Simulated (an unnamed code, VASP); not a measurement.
# Cross-check of WS2 (Tungstenite) between VASP and the unnamed code, part 2 of 2

One calculation is typed for both programs; each brings its own data sets. How far apart do they land? The cell is taken from a series of runs on this material, whose earlier steps may have relaxed, scaled, displaced or heated it; both programs get it as it stands.

VASP 6.6.1 and the unnamed code.

So far. Step 6 (VASP: single point, PBE, pair 2): The run ends at a pressure of 4.45 GPa, with forces up to 0.055 eV/Å.

### 7. The unnamed code: single point, PBE, pair 2

Level of this step: the unnamed code beside VASP: Kohn-Sham DFT, plane waves, PBE (unnamed code).

The same cell, functional, mesh and smearing now go to the unnamed code, which takes its cutoff from its data sets.

The cell is taken from a series of runs on this material, whose earlier steps may have relaxed, scaled, displaced or heated it; both programs get it as it stands.

Input file input.yaml:

```yaml
crystal:
  lattice:
    - [3.137434, 0.0, 0.0]
    - [-1.568717, 2.7170975467, 0.0]
    - [0.0, 0.0, 12.261385]
  atoms:
    - { symbol: W, position: [0.3333333333, 0.6666666667, 0.25] }
    - { symbol: W, position: [0.6666666667, 0.3333333333, 0.75] }
    - { symbol: S, position: [0.3333333333, 0.6666666667, 0.6210189525] }
    - { symbol: S, position: [0.6666666667, 0.3333333333, 0.1210189525] }
    - { symbol: S, position: [0.3333333333, 0.6666666667, 0.8789810475] }
    - { symbol: S, position: [0.6666666667, 0.3333333333, 0.3789810475] }
kpoints:
  mp_grid: { grid: [12, 12, 2] }
  band_path:
    path:
      - [0.0, 0.0, 0.0]
      - [0.5, 0.0, 0.0]
      - [0.33333333, 0.33333333, 0.0]
      - [0.0, 0.0, 0.5]
      - [0.5, 0.0, 0.5]
      - [0.33333333, 0.33333333, 0.5]
      - [0.1666666667, 0.1666666667, 0.0]
    npoints: 1
hamiltonian:
  xc: pbe
  pseudopotentials: { kind: paw, paw: { folder: soft_1 } }
scf:
  occupations: { method: fermi_dirac, width: 0.02 }
  n_extra_bands: 6
output:
  eigenvalues: true
  forces: true
  stress: true
  write_density: true
  write_potential: true
  elf: true
  volumetric_format: npy
```

Command:

```sh
$ dft run input.yaml --threads 4 --pin off --max-ram 138240MiB --backend cuda --events-out ev --progress --plain --runs-dir out --devices 1 --max-vram 26GiB
```

Numbers of over 12 decimals in the logs are rounded to 6 here.

Log:

```text
[...]
GPUs: using 1 of 1 available (devices: 1).
[...]
GPU FFT provider: cuFFT
GPU libraries: cuBLAS 13.8.2, cuFFT 12.4.0, cuSOLVER 12.3.4
Crystal: 6 atoms, lattice volume = 104.525 Å³
Basis set: ecut = 420 eV, 2009 PW (Γ), exchange–correlation on 48×48×180 points (8 copies of the dense FFT grid, shifted against one another)
[...]
k-point 0: bands = [... 22 lower, 9.8487, 10.4639, 10.6437, 11.9422, 14.3169, 14.3169, 14.3278, 14.3278, ... 2 higher]
  k-point 1: bands = [... 22 lower, 9.8188, 9.8188, 11.6175, 11.6175, 14.3044, 14.3044, 14.3044, 14.3044, ... 2 higher]
  k-point 2: bands = [... 22 lower, 9.8284, 10.6399, 10.6660, 11.7168, 14.1544, 14.2091, 14.2175, 14.2688, ... 2 higher]
  k-point 37: bands = [... 22 lower, 8.8052, 8.8052, 11.3198, 11.3198, 13.3656, 13.3656, 14.4888, 14.4888, ... 2 higher]
[key lines of the parts left out:]
SCF converged after 9 iterations
Free energy (F): -24384.894773 eV
Fermi energy:    12.397057 eV
P = ⅓ Tr σ = 5.1080 GPa (51.080 kbar)
```

Run time: 4.8 s. Hardware: 1 × NVIDIA H100 80GB HBM3 (shared by up to 3 runs) with 4 threads of AMD EPYC 7R13 (Zen 3), shared host; peak memory 0.96 GiB.

### 8. Side by side

What differs besides the data sets and the points named for the pairs above, as far as they apply: the data sets hold 52 valence electrons in the unnamed code (on its PAW soft_1 files) and 36 in VASP. Total energies have different zeros and are not compared.

The two programs side by side:

```csv
quantity,unnamed code,VASP,difference
pressure (GPa),5.11,4.45,+0.66
gap on the k mesh (eV),0.946,0.971,-0.025
```

Forces (eV/Å; atoms numbered as in POSCAR):

```csv
atom,"unnamed code x, y, z","VASP x, y, z"
W1,"0.000, 0.000, 0.000","0.000, 0.000, 0.000"
W2,"0.000, 0.000, 0.000","0.000, 0.000, 0.000"
S3,"0.000, 0.000, 0.000","0.000, 0.000, 0.055"
S4,"0.000, 0.000, 0.000","0.000, 0.000, 0.055"
S5,"0.000, 0.000, 0.000","0.000, 0.000, -0.055"
S6,"0.000, 0.000, 0.000","0.000, 0.000, -0.055"
```

The forces differ by 26 meV/Å r.m.s., where the r.m.s. force is 0.000 eV/Å in the unnamed code and 0.026 eV/Å in VASP: the atoms lie near their places of rest in the unnamed code, so a percentage would say little (all taken over all components). A gap on the mesh is an upper bound, since the band edges may lie between its points; neither run holds spin-orbit coupling, which can move the band edges of a compound of W.

### 9. VASP: single point, PBE, pair 3

A single point takes one fixed geometry, so differences don't come from the geometry; what else differs is listed under the comparison. The cell compared in this pair holds 106.11 Å³, against 104.52 Å³ for the pair before.

Input file INCAR:

```
SYSTEM = WS2
PREC = Accurate
ENCUT = 600
EDIFF = 1E-06
NELM = 120
ISMEAR = -1
SIGMA = 0.02
LREAL = .FALSE.
ALGO = Normal
GGA = PE
NBANDS = 24
LASPH = .TRUE.
LORBIT = 11
LWAVE = .FALSE.
LCHARG = .FALSE.
ISIF = 2
GGA_COMPAT = .FALSE.
EFERMI = MIDGAP
KPAR = 2
```

Input file POSCAR:

```
WS2
1.0
    3.1532000000      0.0000000000      0.0000000000
   -1.5766000000      2.7307513032      0.0000000000
    0.0000000000      0.0000000000     12.3230000000
W S
2 4
Direct
    0.3333333334      0.6666666668      0.2500000000
    0.6666666668      0.3333333334      0.7500000000
    0.3333333334      0.6666666668      0.6220557774
    0.6666666668      0.3333333334      0.1220557774
    0.3333333334      0.6666666668      0.8779442226
    0.6666666668      0.3333333334      0.3779442226
```

Input file KPOINTS:

```
Automatic mesh
0
Gamma
12 12 2
0 0 0
```

PAW data sets: W and S (PBE family, release 64).

Command:

```sh
$ mpirun -np 2 vasp_std
```

Log:

```text
[... set-up lines as in an earlier step ...]
 entering main loop
       N       E                     dE             d eps       ncg     rms          rms(c)
DAV:   1     0.210656348194E+03    0.21066E+03   -0.17742E+04  1824   0.149E+03
DAV:   2    -0.326306515660E+02   -0.24329E+03   -0.23375E+03  2456   0.306E+02
DAV:   3    -0.497794221270E+02   -0.17149E+02   -0.17027E+02  2488   0.759E+01
DAV:   4    -0.501507112442E+02   -0.37129E+00   -0.37042E+00  2488   0.122E+01
[...]
DAV:  12    -0.473327886945E+02   -0.10743E-04   -0.45458E-04  2520   0.135E-01    0.550E-02
DAV:  13    -0.473327971702E+02   -0.84757E-05   -0.29017E-05  2448   0.334E-02    0.162E-02
DAV:  14    -0.473327966236E+02    0.54654E-06   -0.27310E-06  2000   0.902E-03
   1 F= -.47332797E+02 E0= -.47332797E+02  d E =-.379958E-12
```

OUTCAR, selected parts (step 9):

```text
  Total        2.1972709      2.1972709      1.8446748      0.0000000      0.0000000      0.0000000
  in kB       33.1775316     33.1775316     27.8535323      0.0000000      0.0000000      0.0000000
  external PRESSURE =      31.4028651 kB  Pullay stress =       0.0000000 kB

 POSITION                                       TOTAL-FORCE (eV/Angst)
 -----------------------------------------------------------------------------------
      0.00000      1.82050      3.08075         0.000000     -0.000000      0.000000
      1.57660      0.91025      9.24225        -0.000000     -0.000000     -0.000000
      0.00000      1.82050      7.66559        -0.000000      0.000000      0.058167
      1.57660      0.91025      1.50409         0.000000     -0.000000      0.058167
      0.00000      1.82050     10.81891        -0.000000      0.000000     -0.058167
      1.57660      0.91025      4.65741         0.000000     -0.000000     -0.058167
 -----------------------------------------------------------------------------------
    total drift:                               -0.000000     -0.000000      0.000000

  FREE ENERGIE OF THE ION-ELECTRON SYSTEM (eV)
  ---------------------------------------------------
  free  energy   TOTEN  =       -47.3327966236 eV

  energy  without entropy=      -47.3327966236  energy(sigma->0) =      -47.33279662

[... 1 part as in an earlier step ...]

[... 2 further parts left out ...]
[key lines of the parts left out:]
E-fermi :   6.8703
```

The run ends at a pressure of 3.14 GPa, with forces up to 0.058 eV/Å.

### 10. The unnamed code: single point, PBE, pair 3

The same cell, functional, mesh and smearing now go to the unnamed code, which takes its cutoff from its data sets.

The cell is taken from a series of runs on this material, whose earlier steps may have relaxed, scaled, displaced or heated it; both programs get it as it stands.

input.yaml, the sections that differ from step 7:

```yaml
crystal:
  lattice:
    - [3.1532, 0.0, 0.0]
    - [-1.5766, 2.7307513032, 0.0]
    - [0.0, 0.0, 12.323]
  atoms:
    - { symbol: W, position: [0.3333333333, 0.6666666667, 0.25] }
    - { symbol: W, position: [0.6666666667, 0.3333333333, 0.75] }
    - { symbol: S, position: [0.3333333333, 0.6666666667, 0.6220557774] }
    - { symbol: S, position: [0.6666666667, 0.3333333333, 0.1220557774] }
    - { symbol: S, position: [0.3333333333, 0.6666666667, 0.8779442226] }
    - { symbol: S, position: [0.6666666667, 0.3333333333, 0.3779442226] }
output:
  eigenvalues: true
  forces: true
  stress: true
# kpoints, hamiltonian, scf: as in step 7
```

Command:

```sh
$ dft run input.yaml --threads 4 --pin off --max-ram 138240MiB --backend cuda --events-out ev --progress --plain --runs-dir out --devices 1 --max-vram 26GiB
```

Log:

```text
[...]
GPUs: using 1 of 1 available (devices: 1).
[...]
GPU FFT provider: cuFFT
GPU libraries: cuBLAS 13.8.2, cuFFT 12.4.0, cuSOLVER 12.3.4
Crystal: 6 atoms, lattice volume = 106.108 Å³
Basis set: ecut = 420 eV, 2057 PW (Γ), exchange–correlation on 48×48×180 points (8 copies of the dense FFT grid, shifted against one another)
[...]
k-point 0: bands = [... 22 lower, 9.5556, 10.2056, 10.4739, 11.7046, 14.0287, 14.0287, 14.0403, 14.0403, ... 2 higher]
  k-point 1: bands = [... 22 lower, 9.5280, 9.5280, 11.3881, 11.3881, 14.0199, 14.0199, 14.0199, 14.0199, ... 2 higher]
  k-point 2: bands = [... 22 lower, 9.5498, 10.3749, 10.4900, 11.4807, 13.8855, 13.9289, 13.9470, 13.9889, ... 2 higher]
  k-point 37: bands = [... 22 lower, 8.5991, 8.5991, 11.0706, 11.0706, 13.0406, 13.0406, 14.2793, 14.2793, ... 2 higher]
[key lines of the parts left out:]
SCF converged after 9 iterations
Free energy (F): -24384.938746 eV
Fermi energy:    12.172882 eV
P = ⅓ Tr σ = 3.8028 GPa (38.028 kbar)
```

Run time: 5.6 s. Hardware: 1 × NVIDIA H100 80GB HBM3 (shared by up to 3 runs) with 4 threads of AMD EPYC 7R13 (Zen 3), shared host; peak memory 0.92 GiB.

### 11. Side by side

What differs besides the data sets and the points named for the pairs above, as far as they apply: the data sets hold 52 valence electrons in the unnamed code (on its PAW soft_1 files) and 36 in VASP. Total energies have different zeros and are not compared.

Both answers:

```csv
quantity,unnamed code,VASP,difference
pressure (GPa),3.80,3.14,+0.66
gap on the k mesh (eV),0.972,0.997,-0.024
```

Forces (eV/Å; atoms numbered as in POSCAR):

```csv
atom,"unnamed code x, y, z","VASP x, y, z"
W1,"0.000, 0.000, 0.000","0.000, 0.000, 0.000"
W2,"0.000, 0.000, 0.000","0.000, 0.000, 0.000"
S3,"0.000, 0.000, 0.000","0.000, 0.000, 0.058"
S4,"0.000, 0.000, 0.000","0.000, 0.000, 0.058"
S5,"0.000, 0.000, 0.000","0.000, 0.000, -0.058"
S6,"0.000, 0.000, 0.000","0.000, 0.000, -0.058"
```

The forces differ by 27 meV/Å r.m.s., where the r.m.s. force is 0.000 eV/Å in the unnamed code and 0.027 eV/Å in VASP: the atoms lie near their places of rest in the unnamed code, so a percentage would say little (all taken over all components). A gap on the mesh is an upper bound, since the band edges may lie between its points; neither run holds spin-orbit coupling, which can move the band edges of a compound of W.

### 12. Results

```yaml
r_m_s_force_difference_single_point_pbe_pair_1: 25 meV/Å
difference_in_pressure_single_point_pbe_pair_1: 0.65 GPa
r_m_s_force_difference_single_point_pbe_pair_2: 26 meV/Å
difference_in_pressure_single_point_pbe_pair_2: 0.66 GPa
r_m_s_force_difference_single_point_pbe_pair_3: 27 meV/Å
difference_in_pressure_single_point_pbe_pair_3: 0.66 GPa
```

In words: The r.m.s. force difference is 27 meV/Å (single point, PBE, pair 3), beyond the 12 meV/Å picked in this series as the mark of a large difference. The data sets hold unlike numbers of valence electrons (52 in the unnamed code and 36 in VASP), so part of the differences may come from the potentials. Single point, PBE, pair 1, VASP with the data sets W_sv and S and a cutoff of 500 eV: r.m.s. force difference goes from 25 to 1.2 meV/Å; the difference in pressure goes from 0.65 to 0.078 GPa; the difference in gap on the k mesh goes from -0.026 to -0.016 eV. What causes the difference of the single point, PBE, pair 2 pair stays open here. What causes the difference of the single point, PBE, pair 3 pair stays open here. 5 further pairs of this series are not shown here. Such differences can come from data sets, numerical settings and the points named under the comparisons, not from the functional's error against experiment.

[Lines on the potential files, build, host, timing and source positions are cut from VASP's logs without a mark.]

[Logs are printed without paths, hosts, clocks, repeated set-up lines and the standing remarks that a program may print on its own settings, such as how far it seeks lower states.]

[Hosts, paths, dates, database ids (printed as entryN), source tags and the programs' standing remarks are cut or masked in the printed files.]

[VASP runs that did not converge can be left out without a line of their own.]
